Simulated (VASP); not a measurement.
# In2HgTe4 (I-4) in VASP: single point with PBE+D3(BJ)

Aim: the single point of In2HgTe4 with PBE+D3(BJ).

Everything below comes from runs of VASP 6.6.1. Logs are shortened: lines on timing, memory, paths and dates and some standing lists are left out, and cuts for length are marked.

**1. Starting point**

The structure is tetragonal, space group I-4 (No. 82). The conventional cell has a = 6.253 Å, b = 6.253 Å, c = 12.420 Å, α = 90.00°, β = 90.00°, γ = 90.00°. In (site symmetry -4) has 4 Te at 2.83 Å as nearest neighbours. In (site symmetry -4) has 4 Te at 2.82 Å as nearest neighbours. Around Hg (site symmetry -4) lie 4 Te at 2.85 Å. Te (site symmetry 1) has 2 In at 2.82 to 2.83 Å and 1 Hg at 2.85 Å as nearest neighbours.

The cell comes from a database or a generator and needn't be the stable form of this composition.

**2. Single point, PBE+D3(BJ)**

File INCAR:

```
ALGO = Fast
EDIFF = 1E-6
ENCUT = 520
GGA = PE
ISIF = 2
ISMEAR = 0
IVDW = 12
LASPH = True
LCHARG = True
LELF = True
LREAL = False
LVHAR = True
LWAVE = False
NBANDS = 40
NELM = 100
PREC = Accurate
SIGMA = 0.02
```

File KPOINTS:

```
k-points
0
Gamma
  6 6 6
```

File POSCAR:

```
In2HgTe4
1.0
   -3.1264513516      3.1264513516      6.2101436137
    3.1264513516     -3.1264513516      6.2101436137
    3.1264513516      3.1264513516     -6.2101436137
In Hg Te
2 1 4
Direct
    0.2500000000      0.7500000000      0.5000000000
    0.5000000000      0.5000000000      0.0000000000
    0.0000000000      0.0000000000      0.0000000000
    0.8573135910      0.3615676985      0.9375574347
    0.4240102638      0.9197561562      0.0624425653
    0.0802438438      0.1426864090      0.5042541076
    0.6384323015      0.5759897362      0.4957458924
```

Potentials or basis: VASP PAW PBE potentials, release 64 (In_d, Hg, Te).

Run with:

```bash
> cat potpaw_PBE.64/In_d/POTCAR potpaw_PBE.64/Hg/POTCAR potpaw_PBE.64/Te/POTCAR > POTCAR
> mpirun -np 1 vasp_std > vasp.out
```

OUTCAR:

```text
EDIFF = 1E-6
   ENCUT = 520
   GGA = PE
   ISIF = 2
   ISMEAR = 0
   IVDW = 12
   LASPH = True
   LREAL = False
   NELM = 100
   PREC = Accurate
 IVDW          = 12

 ion  position               nearest neighbor table
   1  0.250  0.750  0.500-   6 2.83   4 2.83   7 2.83   5 2.83
   2  0.500  0.500  0.000-   5 2.82   7 2.82   6 2.82   4 2.82
   3  0.000  0.000  0.000-   5 2.85   7 2.85   4 2.85   6 2.85
   4  0.857  0.362  0.938-   2 2.82   1 2.83   3 2.85
   5  0.424  0.920  0.062-   2 2.82   1 2.83   3 2.85
   6  0.080  0.143  0.504-   2 2.82   1 2.83   3 2.85
   7  0.638  0.576  0.496-   2 2.82   1 2.83   3 2.85

  LATTYP: Found a body centered tetragonal cell.
 ALAT       =     6.2529027032
 C/A-ratio  =     1.9863234432

  Lattice vectors:

 A1 = (  -3.1264513516,   3.1264513516,   6.2101436137)
 A2 = (   3.1264513516,  -3.1264513516,   6.2101436137)
 A3 = (   3.1264513516,   3.1264513516,  -6.2101436137)

Analysis of symmetry for initial positions (statically):
=====================================================================
 Subroutine PRICEL returns:
 Original cell was already a primitive cell.

 Routine SETGRP: Setting up the symmetry group for a
 body centered tetragonal supercell.

 Subroutine GETGRP returns: Found  4 space group operations
 (whereof  4 operations were pure point group operations)
 out of a pool of 16 trial point group operations.

The static configuration has the point symmetry S_4 .

Analysis of symmetry for dynamics (positions and initial velocities):
=====================================================================
 Subroutine PRICEL returns:
 Original cell was already a primitive cell.

 Routine SETGRP: Setting up the symmetry group for a
 body centered tetragonal supercell.

 Subroutine GETGRP returns: Found  4 space group operations
 (whereof  4 operations were pure point group operations)
 out of a pool of 16 trial point group operations.

The dynamic configuration has the point symmetry S_4 .

 Subroutine INISYM returns: Found  4 space group operations
 (whereof  4 operations are pure point group operations),
 and found     1 'primitive' translations

----------------------------------------------------------------------------------------

                                     Primitive cell

  volume of cell :     242.8091

  direct lattice vectors                    reciprocal lattice vectors
    -3.126451352  3.126451352  6.210143614     0.000000000  0.159925725  0.080513436
     3.126451352 -3.126451352  6.210143614     0.159925725  0.000000000  0.080513436
     3.126451352  3.126451352 -6.210143614     0.159925725  0.159925725  0.000000000

  length of vectors
     7.623337839  7.623337839  7.623337839     0.179049298  0.179049298  0.226169130

  position of ions in fractional coordinates (direct lattice)
     0.250000000  0.750000000  0.500000000
     0.500000000  0.500000000  0.000000000
     0.000000000  0.000000000  0.000000000
     0.857313591  0.361567698  0.937557435
     0.424010264  0.919756156  0.062442565
     0.080243844  0.142686409  0.504254108
     0.638432302  0.575989736  0.495745892

  ion indices of the primitive-cell ions
   primitive index   ion index
                 1           1
                 2           2
                 3           3
                 4           4
                 5           5
                 6           6
                 7           7

----------------------------------------------------------------------------------------

 KPOINTS: k-points

Automatic generation of k-mesh.
 Grid dimensions read from file:
 generate k-points for:    6    6    6

 Generating k-lattice:

  Cartesian coordinates                     Fractional coordinates (reciprocal lattice)
     0.000000000  0.026654288  0.013418906     0.166666667  0.000000000  0.000000000
     0.026654288  0.000000000  0.013418906     0.000000000  0.166666667  0.000000000
     0.026654288  0.026654288  0.000000000     0.000000000  0.000000000  0.166666667

  Length of vectors
     0.029841550  0.029841550  0.037694855

  Shift w.r.t. Gamma in fractional coordinates (k-lattice)
     0.000000000  0.000000000  0.000000000

 Subroutine IBZKPT returns following result:
 ===========================================

 Found     36 irreducible k-points:

 Following reciprocal coordinates:
            Coordinates               Weight
  0.000000  0.000000  0.000000      1.000000
  0.166667 -0.000000  0.000000      8.000000
  0.333333  0.000000 -0.000000      8.000000
  0.500000  0.000000  0.000000      4.000000
  0.166667  0.166667  0.000000      8.000000
  0.333333  0.166667  0.000000      8.000000
[... 16 lines left out ...]
  0.333333 -0.333333  0.166667      4.000000
 -0.166667  0.333333  0.166667      8.000000
 [... further k-points ...]
   k-points           NKPTS =     36   k-points in BZ     NKDIM =     36   number of bands    NBANDS=     40
   number of dos      NEDOS =    301   number of ions     NIONS =      7
   total plane-waves  NPLWV = 216000
   dimension x,y,z NGX =    60 NGY =   60 NGZ =   60
   dimension x,y,z NGXF=   120 NGYF=  120 NGZF=  120
   ions per type =               2   1   4
   NGX,Y,Z   is equivalent  to a cutoff of  13.08, 13.08, 13.08 a.u.
   NGXF,Y,Z  is equivalent  to a cutoff of  26.17, 26.17, 26.17 a.u.
 SYSTEM =  unknown system
   PREC   = accura    normal or accurate (medium, high low for compatibility)
   ISTART =      0    job   : 0-new  1-cont  2-samecut
   ICHARG =      2    charge: 1-file 2-atom 10-const
   ISPIN  =      1    spin polarized calculation?
   LNONCOLLINEAR =      F non collinear calculations
   LSORBIT =      F    spin-orbit coupling
   LASPH  =      T    aspherical Exc in radial PAW
   ENCUT  =  520.0 eV  38.22 Ry    6.18 a.u.  14.17 14.17 14.17*2*pi/ulx,y,z
   NELM   =    100;   NELMIN=  2; NELMDL= -5     # of ELM steps
   EDIFF  = 0.1E-05   stopping-criterion for ELM
   LREAL  =      F    real-space projection
   EDIFFG = 0.1E-04   stopping-criterion for IOM
   NSW    =      0    number of steps for IOM
   IBRION =     -1    ionic relax: 0-MD 1-quasi-New 2-CG
   NFREE  =      0    steps in history (QN), initial steepest desc. (CG)
   ISIF   =      2    stress and relaxation
   ISYM   =      2    0-nonsym 1-usesym 2-fastsym
   POTIM  = 0.5000    time-step for ionic-motion
   TEBEG  =    0.0;   TEEND  =   0.0 temperature during run
   PSTRESS=    0.0 pullay stress
   NELECT =      62.0000    total number of electrons
   NUPDOWN=      -1.0000    fix difference up-down
   EMIN   =  10.00;   EMAX   =-10.00  energy-range for DOS
   EFERMI =   0.00;   METHOD = LEGACY
   ISMEAR =     0;   SIGMA  =   0.02  broadening in eV -4-tet -1-fermi 0-gaus
   EFERMI_NEDOS =   21; number of points for ismear=-14 and -15
   IALGO  =     68    algorithm
   IMIX   =      4    mixing-type and parameters
     AMIX     =   0.40;   BMIX     =  1.00
     AMIX_MAG =   1.60;   BMIX_MAG =  1.00
  volume/ion in A,a.u.               =      34.69       234.08
  Fermi-wavevector in a.u.,A,eV,Ry     =   1.038605  1.962679 14.676609  1.078700
  Thomas-Fermi vector in A             =   2.173097
   LORBIT       =      0    0 simple, 1 ext, 2 COOP (PROOUT), +10 PAW based schemes
   GGA     = PE    functional components
   LHFCALC =     F    Hartree Fock is set to
   AEXX    =    0.0000 exact exchange contribution
   IVDW    =    12    specifies the selected vdW correction
   LEPSILON=     F    determine dielectric tensor
   LRPA    =     F    only Hartree local field effects (RPA)
 non-spin polarized calculation
 RMM-DIIS sequential band-by-band and
 Gauss-broadening in eV      SIGMA  =   0.02
  energy-cutoff  :      520.00
  volume of cell :      242.81
 maximum number of plane-waves:      6568
 NGX is ok and might be reduce to    60
   NGX = 29   NGY = 29   NGZ = 29

 number of electron      62.0000006 magnetization

 Free energy of the ion-electron system (eV)
  ---------------------------------------------------
  ext. energy  EPLUGINS =         0.00000000
  ---------------------------------------------------
  free energy    TOTEN  =       -19.87449946 eV

  energy without entropy =      -19.87449946  energy(sigma->0) =      -19.87449946

 E-fermi :   4.3397     XC(G=0):  -8.7292

 val. band max:        4.2194838213   @ k =   0.0000   0.0000   0.0000
 cond. band min:       4.7357143274   @ k =   0.0000   0.0000   0.0000
 fundamental gap:      0.5162305061
 Fermi energy:         4.3397085150

 k-point     1 :       0.0000    0.0000    0.0000
  band No.  band energies     occupation
      1     -10.4087      2.00000
      2     -10.3791      2.00000
      3     -10.3791      2.00000
      4     -10.3002      2.00000
      5     -10.3002      2.00000
      6     -10.2997      2.00000
[... 32 lines left out ...]
     39       8.9100      0.00000
     40       8.9103      0.00000

 k-point     2 :       0.1667   -0.0000    0.0000
  band No.  band energies     occupation
      1     -10.4098      2.00000
      2     -10.3807      2.00000
      3     -10.3755      2.00000
      4     -10.3060      2.00000
      5     -10.3006      2.00000
      6     -10.2974      2.00000
[... 32 lines left out ...]
     39       8.6586      0.00000
     40       8.8252      0.00000

 k-point     3 :       0.3333    0.0000   -0.0000
  band No.  band energies     occupation
      1     -10.4116      2.00000
      2     -10.3840      2.00000
      3     -10.3672      2.00000
      4     -10.3159      2.00000
      5     -10.3007      2.00000
      6     -10.2962      2.00000
[... 853 lines left out ...]
  band No.  band energies     occupation
      1     -10.4165      2.00000
      2     -10.3783      2.00000
      3     -10.3621      2.00000
      4     -10.3267      2.00000
      5     -10.2990      2.00000
      6     -10.2979      2.00000
[... 32 lines left out ...]
     39       9.0888      0.00000
     40       9.2483      0.00000

 k-point    24 :      -0.1667    0.3333    0.1667
  band No.  band energies     occupation
      1     -10.4127      2.00000
      2     -10.3853      2.00000
      3     -10.3611      2.00000
      4     -10.3236      2.00000
      5     -10.3015      2.00000
      6     -10.2939      2.00000
[... 32 lines left out ...]
     39       8.9798      0.00000
     40       9.3185      0.00000

 [... further k-points ...]

------------------------ aborting loop because EDIFF is reached ----------------------------------------

 Edisp (eV)   -2.45290

 E8    (eV) :    -1.1516

  FORCE on cell =-STRESS in cart. coord.  units (eV):
  Direction    XX          YY          ZZ          XY          YZ          ZX
  --------------------------------------------------------------------------------------
  -------------------------------------------------------------------------------------
  Total       0.04261     0.04261     0.08871     0.00000     0.00000     0.00000
  in kB       0.28114     0.28114     0.58535     0.00001     0.00000     0.00000
  external pressure =        0.38 kB  Pullay stress =        0.00 kB

 VOLUME and BASIS-vectors are now :
 -----------------------------------------------------------------------------
  energy-cutoff  :      520.00
  volume of cell :      242.81
      direct lattice vectors                 reciprocal lattice vectors
    -3.126451352  3.126451352  6.210143614     0.000000000  0.159925725  0.080513436
     3.126451352 -3.126451352  6.210143614     0.159925725  0.000000000  0.080513436
     3.126451352  3.126451352 -6.210143614     0.159925725  0.159925725  0.000000000

 POSITION                                       TOTAL-FORCE (eV/Angst)
 -----------------------------------------------------------------------------------
      3.12645      0.00000      3.10507        -0.000000      0.000000     -0.000000
      0.00000      0.00000      6.21014        -0.000000      0.000000      0.000000
      0.00000      0.00000      0.00000        -0.000000      0.000000      0.000000
      1.38130      4.48115      1.74706        -0.004314     -0.014540      0.012997
      1.74515     -1.35470      7.95721         0.004314      0.014540      0.012997
      1.77175      1.38130     -1.74706         0.014540     -0.004314     -0.012997
      1.35470      1.74515      4.46308        -0.014540      0.004314     -0.012997
 -----------------------------------------------------------------------------------
    total drift:                                0.000001      0.000001      0.000000

  FREE ENERGIE OF THE ION-ELECTRON SYSTEM (eV)
  ---------------------------------------------------
  free  energy   TOTEN  =       -22.3273999215 eV

  energy  without entropy=      -22.3273999215  energy(sigma->0) =      -22.32739992
```

Run time: 7.2 min. Hardware: 1 thread of Intel Xeon Platinum 8488C (Sapphire Rapids), shared host; peak memory 0.67 GiB.

What came out:

```
Free energy                : -22.3274 eV
Pressure                   : 0.0 GPa
Largest force              : 0.020 eV/Å
Band gap on the k mesh     : 0.52 eV, direct
Dispersion energy per atom : -0.350 eV
```

Forces in eV/Å, atoms in the order of the input:
```
In   0.000  0.000  0.000
In   0.000  0.000  0.000
Hg   0.000  0.000  0.000
Te  -0.004 -0.015  0.013
Te   0.004  0.015  0.013
Te   0.015 -0.004 -0.013
Te  -0.015  0.004 -0.013
```

Caveat: spin-orbit coupling is left out, which moves the levels of the heavy elements. A k mesh can miss the band edges.
